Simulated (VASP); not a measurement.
# SrTl2 (P6_3/mmc) in VASP: notebook

Runs on SrTl2. Level: r2SCAN. Tasks: single point, relaxation of cell and atoms.

Everything below comes from runs of VASP 6.6.1. Logs are shortened: lines on timing, memory, paths and dates and some standing lists are left out, and cuts for length are marked.

**1. The cell of the first run**

It takes space group P6_3/mmc (No. 194, hexagonal). The conventional cell has a = 5.127 Å, b = 5.127 Å, c = 8.307 Å, α = 90.00°, β = 90.00°, γ = 120.00°. Within 4.5 Å of Sr (site symmetry -6m2) lie 12 Tl at 3.40 to 3.86 Å and 2 Sr at 4.15 Å. Within 4.0 Å of Tl (site symmetry 3m) lie 4 Tl at 3.07 to 3.34 Å and 6 Sr at 3.40 to 3.86 Å.

**2. Single point, r2SCAN**

The input, POSCAR:

```
SrTl2
1.0
    5.1265139450      0.0000000000      0.0000000000
   -2.5632569725      4.4396913093      0.0000000000
    0.0000000000      0.0000000000      8.3068191346
Sr Tl
2 4
Direct
    0.0000000000      0.0000000000      0.2500000000
    0.0000000000      0.0000000000      0.7500000000
    0.3333333333      0.6666666667      0.4508552398
    0.6666666667      0.3333333333      0.9508552398
    0.3333333333      0.6666666667      0.0491447602
    0.6666666667      0.3333333333      0.5491447602
```

The input, INCAR.step1:

```
SYSTEM = SrTl2
PREC = Accurate ; ENCUT = 520
ISMEAR = 0 ; SIGMA = 0.1
LREAL = .FALSE. ; LASPH = .TRUE.
NELM = 80 ; NBANDS = 45
GGA = PE ; ALGO = Normal
EDIFF = 1E-4 ; LWAVE = .TRUE.
LCHARG = .FALSE. ; LUSENCCL = .FALSE.
```

The input, INCAR.step2:

```
SYSTEM = SrTl2
PREC = Accurate ; ENCUT = 520
EDIFF = 1E-6 ; ISMEAR = 0
SIGMA = 0.1 ; LREAL = .FALSE.
LASPH = .TRUE. ; NELM = 80
ALGO = Normal ; ISIF = 2
LWAVE = .FALSE. ; LCHARG = .FALSE.
METAGGA = R2SCAN ; LMIXTAU = .TRUE.
NBANDS = 45 ; ISTART = 1
LUSENCCL = .FALSE.
```

The input, KPOINTS:

```
Automatic mesh
0
G
  12 12 4
  0 0 0
```

Potentials or basis: VASP PAW PBE potentials, release 64 (Sr_sv, Tl_d).

On the command line:

```sh
$ cat potpaw_PBE.64/Sr_sv/POTCAR potpaw_PBE.64/Tl_d/POTCAR > POTCAR
$ cp INCAR.step1 INCAR
$ mpirun -np 1 vasp_std > vasp.out
$ cp INCAR.step2 INCAR
$ mpirun -np 1 vasp_std > vasp.out
```

OUTCAR:

```text
SYSTEM = SrTl2
   PREC = Accurate
   ENCUT = 520
   EDIFF = 1E-6
   ISMEAR = 0
   LREAL = .FALSE.
   LASPH = .TRUE.
   NELM = 80
   ISIF = 2
   METAGGA = R2SCAN
   ISTART = 1

 ion  position               nearest neighbor table
   1  0.000  0.000  0.250-   3 3.40   5 3.40   3 3.40   5 3.40   3 3.40   5 3.40   4 3.86   6 3.86
                             4 3.86   6 3.86   4 3.86   6 3.86   2 4.15   2 4.15
   2  0.000  0.000  0.750-   4 3.40   6 3.40   4 3.40   6 3.40   4 3.40   6 3.40   5 3.86   3 3.86
                             3 3.86   5 3.86   3 3.86   5 3.86   1 4.15   1 4.15
   3  0.333  0.667  0.451-   6 3.07   6 3.07   6 3.07   5 3.34   1 3.40   1 3.40   1 3.40   2 3.86
                             2 3.86   2 3.86
   4  0.667  0.333  0.951-   5 3.07   5 3.07   5 3.07   6 3.34   2 3.40   2 3.40   2 3.40   1 3.86
                             1 3.86   1 3.86
   5  0.333  0.667  0.049-   4 3.07   4 3.07   4 3.07   3 3.34   1 3.40   1 3.40   1 3.40   2 3.86
                             2 3.86   2 3.86
   6  0.667  0.333  0.549-   3 3.07   3 3.07   3 3.07   4 3.34   2 3.40   2 3.40   2 3.40   1 3.86
                             1 3.86   1 3.86

  LATTYP: Found a hexagonal cell.
 ALAT       =     5.1265139450
 C/A-ratio  =     1.6203640961

  Lattice vectors:

 A1 = (   5.1265139450,   0.0000000000,   0.0000000000)
 A2 = (  -2.5632569725,   4.4396913093,   0.0000000000)
 A3 = (   0.0000000000,   0.0000000000,   8.3068191346)

Analysis of symmetry for initial positions (statically):
=====================================================================
 Subroutine PRICEL returns:
 Original cell was already a primitive cell.

 Routine SETGRP: Setting up the symmetry group for a
 hexagonal supercell.

 Subroutine GETGRP returns: Found 24 space group operations
 (whereof 12 operations were pure point group operations)
 out of a pool of 24 trial point group operations.

The static configuration has the point symmetry D_3d.
 The point group associated with its full space group is D_6h.

Analysis of symmetry for dynamics (positions and initial velocities):
=====================================================================
 Subroutine PRICEL returns:
 Original cell was already a primitive cell.

 Routine SETGRP: Setting up the symmetry group for a
 hexagonal supercell.

 Subroutine GETGRP returns: Found 24 space group operations
 (whereof 12 operations were pure point group operations)
 out of a pool of 24 trial point group operations.

The dynamic configuration has the point symmetry D_3d.
 The point group associated with its full space group is D_6h.

 Subroutine INISYM returns: Found 24 space group operations
 (whereof 12 operations are pure point group operations),
 and found     1 'primitive' translations

----------------------------------------------------------------------------------------

                                     Primitive cell

  volume of cell :     189.0644

  direct lattice vectors                    reciprocal lattice vectors
     5.126513945  0.000000000  0.000000000     0.195064328  0.112620443 -0.000000000
    -2.563256973  4.439691309  0.000000000     0.000000000  0.225240885  0.000000000
     0.000000000  0.000000000  8.306819135     0.000000000 -0.000000000  0.120383023

  length of vectors
     5.126513945  5.126513945  8.306819135     0.225240885  0.225240885  0.120383023

  position of ions in fractional coordinates (direct lattice)
     0.000000000  0.000000000  0.250000000
     0.000000000  0.000000000  0.750000000
     0.333333333  0.666666667  0.450855240
     0.666666667  0.333333333  0.950855240
     0.333333333  0.666666667  0.049144760
     0.666666667  0.333333333  0.549144760

  ion indices of the primitive-cell ions
   primitive index   ion index
                 1           1
                 2           2
                 3           3
                 4           4
                 5           5
                 6           6

----------------------------------------------------------------------------------------

 KPOINTS: Automatic mesh

Automatic generation of k-mesh.
 Grid dimensions read from file:
 generate k-points for:   12   12    4

 Generating k-lattice:

  Cartesian coordinates                     Fractional coordinates (reciprocal lattice)
     0.016255361  0.009385037 -0.000000000     0.083333333 -0.000000000  0.000000000
     0.000000000  0.018770074  0.000000000     0.000000000  0.083333333  0.000000000
     0.000000000 -0.000000000  0.030095756     0.000000000  0.000000000  0.250000000

  Length of vectors
     0.018770074  0.018770074  0.030095756

  Shift w.r.t. Gamma in fractional coordinates (k-lattice)
     0.000000000  0.000000000  0.000000000

 Subroutine IBZKPT returns following result:
 ===========================================

 Found     57 irreducible k-points:

 Following reciprocal coordinates:
            Coordinates               Weight
  0.000000  0.000000  0.000000      1.000000
  0.083333  0.000000  0.000000      6.000000
  0.166667  0.000000  0.000000      6.000000
  0.250000  0.000000  0.000000      6.000000
  0.333333  0.000000  0.000000      6.000000
  0.416667  0.000000  0.000000      6.000000
[... 16 lines left out ...]
  0.250000  0.000000  0.250000     12.000000
  0.333333  0.000000  0.250000     12.000000
 [... further k-points ...]
   k-points           NKPTS =     57   k-points in BZ     NKDIM =     57   number of bands    NBANDS=     45
   number of dos      NEDOS =    301   number of ions     NIONS =      6
   total plane-waves  NPLWV = 102400
   dimension x,y,z NGX =    40 NGY =   40 NGZ =   64
   dimension x,y,z NGXF=    80 NGYF=   80 NGZF=  128
   ions per type =               2   4
   NGX,Y,Z   is equivalent  to a cutoff of  12.97, 12.97, 12.81 a.u.
   NGXF,Y,Z  is equivalent  to a cutoff of  25.94, 25.94, 25.62 a.u.
 SYSTEM =  SrTl2
   PREC   = accura    normal or accurate (medium, high low for compatibility)
   ISTART =      1    job   : 0-new  1-cont  2-samecut
   ICHARG =      0    charge: 1-file 2-atom 10-const
   ISPIN  =      1    spin polarized calculation?
   LNONCOLLINEAR =      F non collinear calculations
   LSORBIT =      F    spin-orbit coupling
   LASPH  =      T    aspherical Exc in radial PAW
   ENCUT  =  520.0 eV  38.22 Ry    6.18 a.u.   9.53  9.53 15.45*2*pi/ulx,y,z
   NELM   =     80;   NELMIN=  2; NELMDL=  0     # of ELM steps
   EDIFF  = 0.1E-05   stopping-criterion for ELM
   LREAL  =      F    real-space projection
   EDIFFG = 0.1E-04   stopping-criterion for IOM
   NSW    =      0    number of steps for IOM
   IBRION =     -1    ionic relax: 0-MD 1-quasi-New 2-CG
   NFREE  =      0    steps in history (QN), initial steepest desc. (CG)
   ISIF   =      2    stress and relaxation
   ISYM   =      2    0-nonsym 1-usesym 2-fastsym
   POTIM  = 0.5000    time-step for ionic-motion
   TEBEG  =    0.0;   TEEND  =   0.0 temperature during run
   PSTRESS=    0.0 pullay stress
   NELECT =      72.0000    total number of electrons
   NUPDOWN=      -1.0000    fix difference up-down
   EMIN   =  10.00;   EMAX   =-10.00  energy-range for DOS
   EFERMI =   0.00;   METHOD = LEGACY
   ISMEAR =     0;   SIGMA  =   0.10  broadening in eV -4-tet -1-fermi 0-gaus
   EFERMI_NEDOS =   21; number of points for ismear=-14 and -15
   IALGO  =     38    algorithm
   IMIX   =      4    mixing-type and parameters
     AMIX     =   0.40;   BMIX     =  1.00
     AMIX_MAG =   1.60;   BMIX_MAG =  1.00
  volume/ion in A,a.u.               =      31.51       212.64
  Fermi-wavevector in a.u.,A,eV,Ry     =   1.186631  2.242408 19.158277  1.408094
  Thomas-Fermi vector in A             =   2.322800
   LORBIT       =      0    0 simple, 1 ext, 2 COOP (PROOUT), +10 PAW based schemes
   METAGGA = R2SCAN    functional components
   LHFCALC =     F    Hartree Fock is set to
   AEXX    =    0.0000 exact exchange contribution
   IVDW    =     0    specifies the selected vdW correction
   LEPSILON=     F    determine dielectric tensor
   LRPA    =     F    only Hartree local field effects (RPA)
 non-spin polarized calculation
 Gauss-broadening in eV      SIGMA  =   0.10
  energy-cutoff  :      520.00
  volume of cell :      189.06
 maximum number of plane-waves:      5179
 NGX is ok and might be reduce to    40
   NGX = 19   NGY = 19   NGZ = 31

 number of electron      72.0000010 magnetization

 Free energy of the ion-electron system (eV)
  ---------------------------------------------------
  ext. energy  EPLUGINS =         0.00000000
  ---------------------------------------------------
  free energy    TOTEN  =      -245.60362968 eV

  energy without entropy =     -245.59678173  energy(sigma->0) =     -245.60020570

 E-fermi :   5.2567     XC(G=0): -10.1056

 val. band max:        5.2490252945   @ k =   0.0833   0.0000   0.2500
 cond. band min:       5.2627311319   @ k =   0.4167   0.0000   0.2500
 fundamental gap:      0.0137058374
 Fermi energy:         5.2566845619

 k-point     1 :       0.0000    0.0000    0.0000
  band No.  band energies     occupation
      1     -32.4394      2.00000
      2     -32.4322      2.00000
      3     -13.9597      2.00000
      4     -13.8434      2.00000
      5     -13.8434      2.00000
      6     -13.8257      2.00000
[... 37 lines left out ...]
     44       7.8408      0.00000
     45       8.9034      0.00000

 k-point     2 :       0.0833    0.0000    0.0000
  band No.  band energies     occupation
      1     -32.4394      2.00000
      2     -32.4322      2.00000
      3     -13.9588      2.00000
      4     -13.8458      2.00000
      5     -13.8437      2.00000
      6     -13.8273      2.00000
[... 37 lines left out ...]
     44       7.8381      0.00000
     45       8.8878      0.00000

 k-point     3 :       0.1667    0.0000    0.0000
  band No.  band energies     occupation
      1     -32.4392      2.00000
      2     -32.4320      2.00000
      3     -13.9563      2.00000
      4     -13.8525      2.00000
      5     -13.8445      2.00000
      6     -13.8318      2.00000
[... 997 lines left out ...]
     44       8.8081      0.00000
     45       9.4523      0.00000

 k-point    24 :       0.3333    0.0000    0.2500
  band No.  band energies     occupation
      1     -32.4377      2.00000
      2     -32.4327      2.00000
      3     -13.9287      2.00000
      4     -13.8663      2.00000
      5     -13.8478      2.00000
      6     -13.8445      2.00000
[... 37 lines left out ...]
     44       9.1260      0.00000
     45       9.5047      0.00000

 [... further k-points ...]
[... 5 lines left out ...]
  --------------------------------------------------------------------------------------
  -------------------------------------------------------------------------------------
  Total       -0.0265805     -0.0265805      0.1240478      0.0000000     -0.0000000      0.0000000
  in kB       -0.2252497     -0.2252497      1.0512112      0.0000000     -0.0000000      0.0000000
  external PRESSURE =       0.2002373 kB  Pullay stress =       0.0000000 kB

 VOLUME and BASIS-vectors are now :
 -----------------------------------------------------------------------------
  energy-cutoff  :      520.00
  volume of cell :      189.06
      direct lattice vectors                 reciprocal lattice vectors
     5.126513945  0.000000000  0.000000000     0.195064328  0.112620443 -0.000000000
    -2.563256973  4.439691309  0.000000000     0.000000000  0.225240885  0.000000000
     0.000000000  0.000000000  8.306819135     0.000000000 -0.000000000  0.120383023

 POSITION                                       TOTAL-FORCE (eV/Angst)
 -----------------------------------------------------------------------------------
      0.00000      0.00000      2.07670         0.000000      0.000000      0.000000
      0.00000      0.00000      6.23011         0.000000      0.000000      0.000000
     -0.00000      2.95979      3.74517        -0.000000     -0.000000      0.007310
      2.56326      1.47990      7.89858        -0.000000      0.000000      0.007310
     -0.00000      2.95979      0.40824         0.000000     -0.000000     -0.007310
      2.56326      1.47990      4.56165        -0.000000      0.000000     -0.007310
 -----------------------------------------------------------------------------------
    total drift:                                0.000000     -0.000000     -0.000000

  FREE ENERGIE OF THE ION-ELECTRON SYSTEM (eV)
  ---------------------------------------------------
  free  energy   TOTEN  =      -245.6036296818 eV

  energy  without entropy=     -245.5967817269  energy(sigma->0) =     -245.60020570
```

Run time: 6.5 min. Hardware: 1 × NVIDIA H100 80GB with 1 thread of AMD EPYC 7R13 (Zen 3), shared host; peak memory 1.6 GiB.

What came out:

| Property | Result |
| --- | --- |
| Free energy | -245.6036 eV |
| Pressure | 0.0 GPa |
| Largest force | 0.007 eV/Å |
| Band gap on the k mesh | zero (band 36 reaches 5.78 eV, above the bottom of band 37 at 4.93 eV) |

Forces on the atoms (eV/Å):
```
Sr   0.000  0.000  0.000
Sr   0.000  0.000  0.000
Tl   0.000  0.000  0.007
Tl   0.000  0.000  0.007
Tl   0.000  0.000 -0.007
Tl   0.000  0.000 -0.007
```

Stress tensor (GPa, compression positive):
```
-0.02  0.00  0.00
 0.00 -0.02  0.00
 0.00  0.00  0.11
```

Levels at points of the mesh, in eV from the Fermi level:
```
           k point  band 32  band 33  band 34  band 35  band 36  band 37  band 38  band 39  band 40  band 41
(0.00, 0.00, 0.00)    -2.11    -1.09    -1.01    -1.01     0.52     0.89     0.89     1.32     1.32     1.89
(0.50, 0.00, 0.00)    -5.45    -2.37    -1.48    -1.41    -1.38     0.08     0.58     2.45     2.74     3.01
(0.00, 0.00, 0.50)    -3.71    -0.38    -0.38    -0.38    -0.38    -0.33    -0.33     1.79     1.79     1.79
(0.50, 0.00, 0.50)    -6.23    -1.39    -1.39    -1.25    -1.25     0.54     0.54     1.05     1.05     3.37
```

Caveat: the PAW data sets were made with another functional, which shifts forces and pressure a little; spin-orbit coupling is left out, which moves the levels of the heavy elements.

[end of part 1 of 2]
